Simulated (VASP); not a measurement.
# ScIn (P4/mmm) in VASP: a series of runs

ScIn is run at these levels: PBEsol; tasks: single point.

All numbers are computed with VASP 6.6.1; they aren't measurements. Logs are shortened: lines on timing, memory, paths and dates and some standing lists are left out, and cuts for length are marked.

### Step 1. The cell of the first run

The structure is tetragonal, space group P4/mmm (No. 123). The conventional cell has a = 3.206 Å, b = 3.206 Å, c = 4.394 Å, α = 90.00°, β = 90.00°, γ = 90.00°. Sc (site symmetry 4/mmm) has 8 In at 3.16 Å and 4 Sc at 3.21 Å within 4.2 Å. In (site symmetry 4/mmm) has 8 Sc at 3.16 Å and 4 In at 3.21 Å within 4.2 Å.

### Step 2. Single point, PBEsol

Input file INCAR:

```
PREC = Accurate
ENCUT = 520
EDIFF = 1E-6
ISMEAR = -1
SIGMA = 0.05
LREAL = False
LASPH = True
NELM = 100
ALGO = Normal
ISIF = 2
LWAVE = False
LCHARG = False
GGA = PS
NBANDS = 19
```

Input file KPOINTS:

```
regular mesh
0
Gamma
  7 7 5
```

Input file POSCAR:

```
ScIn
1.0
    3.2055544966      0.0000000000      0.0000000000
    0.0000000000      3.2055544966      0.0000000000
    0.0000000000      0.0000000000      4.3942907381
Sc In
1 1
Direct
    0.0000000000      0.0000000000      0.0000000000
    0.5000000000      0.5000000000      0.5000000000
```

Potentials or basis: VASP PAW PBE potentials, release 64 (Sc_sv, In_d).

The run is started by

```sh
cat potpaw_PBE.64/Sc_sv/POTCAR potpaw_PBE.64/In_d/POTCAR > POTCAR
mpirun -np 1 vasp_std > vasp.out
```

OUTCAR:

```text
PREC = Accurate
   ENCUT = 520
   EDIFF = 1E-6
   ISMEAR = -1
   LREAL = False
   LASPH = True
   NELM = 100
   ISIF = 2
   GGA = PS

 ion  position               nearest neighbor table
   1  0.000  0.000  0.000-   2 3.16   2 3.16   2 3.16   2 3.16   2 3.16   2 3.16   2 3.16   2 3.16

   2  0.500  0.500  0.500-   1 3.16   1 3.16   1 3.16   1 3.16   1 3.16   1 3.16   1 3.16   1 3.16

  LATTYP: Found a simple tetragonal cell.
 ALAT       =     3.2055544966
 C/A-ratio  =     1.3708363850

  Lattice vectors:

 A1 = (   3.2055544966,   0.0000000000,   0.0000000000)
 A2 = (   0.0000000000,   3.2055544966,   0.0000000000)
 A3 = (   0.0000000000,   0.0000000000,   4.3942907381)

Analysis of symmetry for initial positions (statically):
=====================================================================
 Subroutine PRICEL returns:
 Original cell was already a primitive cell.

 Routine SETGRP: Setting up the symmetry group for a
 simple tetragonal supercell.

 Subroutine GETGRP returns: Found 16 space group operations
 (whereof 16 operations were pure point group operations)
 out of a pool of 16 trial point group operations.

The static configuration has the point symmetry D_4h.

Analysis of symmetry for dynamics (positions and initial velocities):
=====================================================================
 Subroutine PRICEL returns:
 Original cell was already a primitive cell.

 Routine SETGRP: Setting up the symmetry group for a
 simple tetragonal supercell.

 Subroutine GETGRP returns: Found 16 space group operations
 (whereof 16 operations were pure point group operations)
 out of a pool of 16 trial point group operations.

The dynamic configuration has the point symmetry D_4h.

 Subroutine INISYM returns: Found 16 space group operations
 (whereof 16 operations are pure point group operations),
 and found     1 'primitive' translations

----------------------------------------------------------------------------------------

                                     Primitive cell

  volume of cell :      45.1539

  direct lattice vectors                    reciprocal lattice vectors
     3.205554497  0.000000000  0.000000000     0.311958509  0.000000000  0.000000000
     0.000000000  3.205554497  0.000000000     0.000000000  0.311958509  0.000000000
     0.000000000  0.000000000  4.394290738     0.000000000  0.000000000  0.227568010

  length of vectors
     3.205554497  3.205554497  4.394290738     0.311958509  0.311958509  0.227568010

  position of ions in fractional coordinates (direct lattice)
     0.000000000  0.000000000  0.000000000
     0.500000000  0.500000000  0.500000000

  ion indices of the primitive-cell ions
   primitive index   ion index
                 1           1
                 2           2

----------------------------------------------------------------------------------------

 KPOINTS: regular mesh

Automatic generation of k-mesh.
 Grid dimensions read from file:
 generate k-points for:    7    7    5

 Generating k-lattice:

  Cartesian coordinates                     Fractional coordinates (reciprocal lattice)
     0.044565501  0.000000000  0.000000000     0.142857143  0.000000000  0.000000000
     0.000000000  0.044565501  0.000000000     0.000000000  0.142857143  0.000000000
     0.000000000  0.000000000  0.045513602     0.000000000  0.000000000  0.200000000

  Length of vectors
     0.044565501  0.044565501  0.045513602

  Shift w.r.t. Gamma in fractional coordinates (k-lattice)
     0.000000000  0.000000000  0.000000000

 Subroutine IBZKPT returns following result:
 ===========================================

 Found     30 irreducible k-points:

 Following reciprocal coordinates:
            Coordinates               Weight
  0.000000  0.000000  0.000000      1.000000
  0.142857  0.000000  0.000000      4.000000
  0.285714  0.000000  0.000000      4.000000
  0.428571  0.000000  0.000000      4.000000
  0.142857  0.142857  0.000000      4.000000
  0.285714  0.142857  0.000000      8.000000
[... 16 lines left out ...]
  0.285714  0.000000  0.400000      8.000000
  0.428571  0.000000  0.400000      8.000000
 [... further k-points ...]
   k-points           NKPTS =     30   k-points in BZ     NKDIM =     30   number of bands    NBANDS=     19
   number of dos      NEDOS =    301   number of ions     NIONS =      2
   total plane-waves  NPLWV =  20736
   dimension x,y,z NGX =    24 NGY =   24 NGZ =   36
   dimension x,y,z NGXF=    48 NGYF=   48 NGZF=   72
   ions per type =               1   1
   NGX,Y,Z   is equivalent  to a cutoff of  12.45, 12.45, 13.62 a.u.
   NGXF,Y,Z  is equivalent  to a cutoff of  24.89, 24.89, 27.24 a.u.
 SYSTEM =  unknown system
   PREC   = accura    normal or accurate (medium, high low for compatibility)
   ISTART =      0    job   : 0-new  1-cont  2-samecut
   ICHARG =      2    charge: 1-file 2-atom 10-const
   ISPIN  =      1    spin polarized calculation?
   LNONCOLLINEAR =      F non collinear calculations
   LSORBIT =      F    spin-orbit coupling
   LASPH  =      T    aspherical Exc in radial PAW
   ENCUT  =  520.0 eV  38.22 Ry    6.18 a.u.   5.96  5.96  8.17*2*pi/ulx,y,z
   NELM   =    100;   NELMIN=  2; NELMDL= -5     # of ELM steps
   EDIFF  = 0.1E-05   stopping-criterion for ELM
   LREAL  =      F    real-space projection
   EDIFFG = 0.1E-04   stopping-criterion for IOM
   NSW    =      0    number of steps for IOM
   IBRION =     -1    ionic relax: 0-MD 1-quasi-New 2-CG
   NFREE  =      0    steps in history (QN), initial steepest desc. (CG)
   ISIF   =      2    stress and relaxation
   ISYM   =      2    0-nonsym 1-usesym 2-fastsym
   POTIM  = 0.5000    time-step for ionic-motion
   TEBEG  =    0.0;   TEEND  =   0.0 temperature during run
   PSTRESS=    0.0 pullay stress
   NELECT =      24.0000    total number of electrons
   NUPDOWN=      -1.0000    fix difference up-down
   EMIN   =  10.00;   EMAX   =-10.00  energy-range for DOS
   EFERMI =   0.00;   METHOD = LEGACY
   ISMEAR =    -1;   SIGMA  =   0.05  broadening in eV -4-tet -1-fermi 0-gaus
   EFERMI_NEDOS =   21; number of points for ismear=-14 and -15
   IALGO  =     38    algorithm
   IMIX   =      4    mixing-type and parameters
     AMIX     =   0.40;   BMIX     =  1.00
     AMIX_MAG =   1.60;   BMIX_MAG =  1.00
  volume/ion in A,a.u.               =      22.58       152.36
  Fermi-wavevector in a.u.,A,eV,Ry     =   1.326112  2.505988 23.926839  1.758573
  Thomas-Fermi vector in A             =   2.455523
   LORBIT       =      0    0 simple, 1 ext, 2 COOP (PROOUT), +10 PAW based schemes
   GGA     = PS    functional components
   LHFCALC =     F    Hartree Fock is set to
   AEXX    =    0.0000 exact exchange contribution
   IVDW    =     0    specifies the selected vdW correction
   LEPSILON=     F    determine dielectric tensor
   LRPA    =     F    only Hartree local field effects (RPA)
 non-spin polarized calculation
  energy-cutoff  :      520.00
  volume of cell :       45.15
 maximum number of plane-waves:      1230
 NGX is ok and might be reduce to    24
   NGX = 11   NGY = 11   NGZ = 17

 number of electron      24.0000006 magnetization

 Free energy of the ion-electron system (eV)
  ---------------------------------------------------
  ext. energy  EPLUGINS =         0.00000000
  ---------------------------------------------------
  free energy    TOTEN  =       -10.56607610 eV

  energy without entropy =      -10.54974666  energy(sigma->0) =      -10.55791138

 E-fermi :   6.5985     XC(G=0): -10.7348

 val. band max:        6.5981033945   @ k =   0.1429   0.1429   0.0000
 cond. band min:       6.6268604022   @ k =   0.1429   0.0000   0.4000
 fundamental gap:      0.0287570077
 Fermi energy:         6.5985170644

 k-point     1 :       0.0000    0.0000    0.0000
  band No.  band energies     occupation
      1     -42.9445      2.00000
      2     -21.6956      2.00000
      3     -21.5335      2.00000
      4     -21.5335      2.00000
      5      -7.8473      2.00000
      6      -7.6311      2.00000
[... 11 lines left out ...]
     18      12.6950      0.00000
     19      12.6950      0.00000

 k-point     2 :       0.1429    0.0000    0.0000
  band No.  band energies     occupation
      1     -42.9396      2.00000
      2     -21.6903      2.00000
      3     -21.5836      2.00000
      4     -21.5293      2.00000
      5      -7.7977      2.00000
      6      -7.5956      2.00000
[... 11 lines left out ...]
     18      12.5116      0.00000
     19      13.2983      0.00000

 k-point     3 :       0.2857    0.0000    0.0000
  band No.  band energies     occupation
      1     -42.9287      2.00000
      2     -21.6947      2.00000
      3     -21.6782      2.00000
      4     -21.5198      2.00000
      5      -7.7269      2.00000
      6      -7.5389      2.00000
[... 11 lines left out ...]
     18      12.3174      0.00000
     19      14.7160      0.00000

 k-point     4 :       0.4286    0.0000    0.0000
  band No.  band energies     occupation
      1     -42.9199      2.00000
      2     -21.7823      2.00000
      3     -21.6686      2.00000
      4     -21.5122      2.00000
      5      -7.6954      2.00000
      6      -7.5968      2.00000
[... 11 lines left out ...]
     18      11.9671      0.00000
     19      14.3147      0.00000

 k-point     5 :       0.1429    0.1429    0.0000
  band No.  band energies     occupation
      1     -42.9348      2.00000
      2     -21.6849      2.00000
      3     -21.5813      2.00000
      4     -21.5764      2.00000
      5      -7.7347      2.00000
      6      -7.5738      2.00000
[... 11 lines left out ...]
     18      11.1798      0.00000
     19      12.9996      0.00000

 k-point     6 :       0.2857    0.1429    0.0000
  band No.  band energies     occupation
      1     -42.9240      2.00000
      2     -21.6889      2.00000
      3     -21.6727      2.00000
      4     -21.5681      2.00000
      5      -7.6456      2.00000
      6      -7.5376      2.00000
[... 11 lines left out ...]
     18      11.7222      0.00000
     19      13.2510      0.00000

 k-point     7 :       0.4286    0.1429    0.0000
  band No.  band energies     occupation
      1     -42.9153      2.00000
      2     -21.7756      2.00000
      3     -21.6629      2.00000
      4     -21.5597      2.00000
      5      -7.6152      2.00000
      6      -7.5970      2.00000
[... 11 lines left out ...]
     18      12.3933      0.00000
     19      13.9470      0.00000

 k-point     8 :       0.2857    0.2857    0.0000
  band No.  band energies     occupation
      1     -42.9133      2.00000
      2     -21.6794      2.00000
      3     -21.6719      2.00000
      4     -21.6602      2.00000
      5      -7.5863      2.00000
      6      -7.5386      2.00000
[... 256 lines left out ...]
 k-point    20 :       0.4286    0.4286    0.2000
  band No.  band energies     occupation
      1     -42.8961      2.00000
      2     -21.7490      2.00000
      3     -21.7477      2.00000
      4     -21.6435      2.00000
      5      -7.7220      2.00000
      6      -7.5939      2.00000
[... 11 lines left out ...]
     18      12.2256      0.00000
     19      12.6927      0.00000

 k-point    21 :       0.0000    0.0000    0.4000
  band No.  band energies     occupation
      1     -42.9441      2.00000
      2     -21.7089      2.00000
      3     -21.5336      2.00000
      4     -21.5336      2.00000
      5      -7.8433      2.00000
      6      -7.5971      2.00000
[... 11 lines left out ...]
     18      14.9306      0.00000
     19      16.3169      0.00000

 k-point    22 :       0.1429    0.0000    0.4000
  band No.  band energies     occupation
      1     -42.9392      2.00000
      2     -21.7025      2.00000
      3     -21.5831      2.00000
      4     -21.5292      2.00000
      5      -7.7943      2.00000
      6      -7.5625      2.00000
[... 11 lines left out ...]
     18      15.1566      0.00000
     19      15.6784      0.00000

 k-point    23 :       0.2857    0.0000    0.4000
  band No.  band energies     occupation
      1     -42.9284      2.00000
      2     -21.6930      2.00000
      3     -21.6880      2.00000
      4     -21.5193      2.00000
      5      -7.7215      2.00000
      6      -7.5623      2.00000
[... 11 lines left out ...]
     18      13.1810      0.00000
     19      15.6931      0.00000

 k-point    24 :       0.4286    0.0000    0.4000
  band No.  band energies     occupation
      1     -42.9197      2.00000
      2     -21.7795      2.00000
      3     -21.6764      2.00000
      4     -21.5114      2.00000
      5      -7.6887      2.00000
      6      -7.6332      2.00000
[... 11 lines left out ...]
     18      11.7812      0.00000
     19      16.2154      0.00000

 [... further k-points ...]
[... 5 lines left out ...]
  --------------------------------------------------------------------------------------
  -------------------------------------------------------------------------------------
  Total       -0.7709475     -0.7709475     -1.2001069      0.0000000     -0.0000000     -0.0000000
  in kB      -27.3552224    -27.3552224    -42.5829176      0.0000000     -0.0000000     -0.0000000
  external PRESSURE =     -32.4311208 kB  Pullay stress =       0.0000000 kB

 VOLUME and BASIS-vectors are now :
 -----------------------------------------------------------------------------
  energy-cutoff  :      520.00
  volume of cell :       45.15
      direct lattice vectors                 reciprocal lattice vectors
     3.205554497  0.000000000  0.000000000     0.311958509  0.000000000  0.000000000
     0.000000000  3.205554497  0.000000000     0.000000000  0.311958509  0.000000000
     0.000000000  0.000000000  4.394290738     0.000000000  0.000000000  0.227568010

 POSITION                                       TOTAL-FORCE (eV/Angst)
 -----------------------------------------------------------------------------------
      0.00000      0.00000      0.00000         0.000000      0.000000      0.000000
      1.60278      1.60278      2.19715         0.000000      0.000000      0.000000
 -----------------------------------------------------------------------------------
    total drift:                                0.000000      0.000000     -0.000000

  FREE ENERGIE OF THE ION-ELECTRON SYSTEM (eV)
  ---------------------------------------------------
  free  energy   TOTEN  =       -10.5660760961 eV

  energy  without entropy=      -10.5497466599  energy(sigma->0) =      -10.55791138
```

It took 13 s on 1 thread of Intel Xeon 6975P-C, shared host; peak memory 0.17 GiB.

What came out:

| Property | Result |
| --- | --- |
| Free energy | -10.5661 eV |
| Pressure | -3.2 GPa |
| Band gap on the k mesh | zero (band 12 reaches 6.80 eV, above the bottom of band 13 at 6.44 eV) |

Levels at points of the mesh, in eV from the Fermi level:
| k point | band 8 | band 9 | band 10 | band 11 | band 12 | band 13 | band 14 | band 15 | band 16 | band 17 |
| --- | --- | --- | --- | --- | --- | --- | --- | --- | --- | --- |
| (0.00, 0.00, 0.00) | -14.03 | -13.97 | -8.60 | -0.82 | -0.26 | -0.11 | 2.45 | 2.45 | 3.15 | 5.56 |

Caveat: the PAW data sets were made with another functional, which shifts forces and pressure a little; spin-orbit coupling is left out, which moves the levels of the heavy elements.

(Continued in part 2 of 2.)
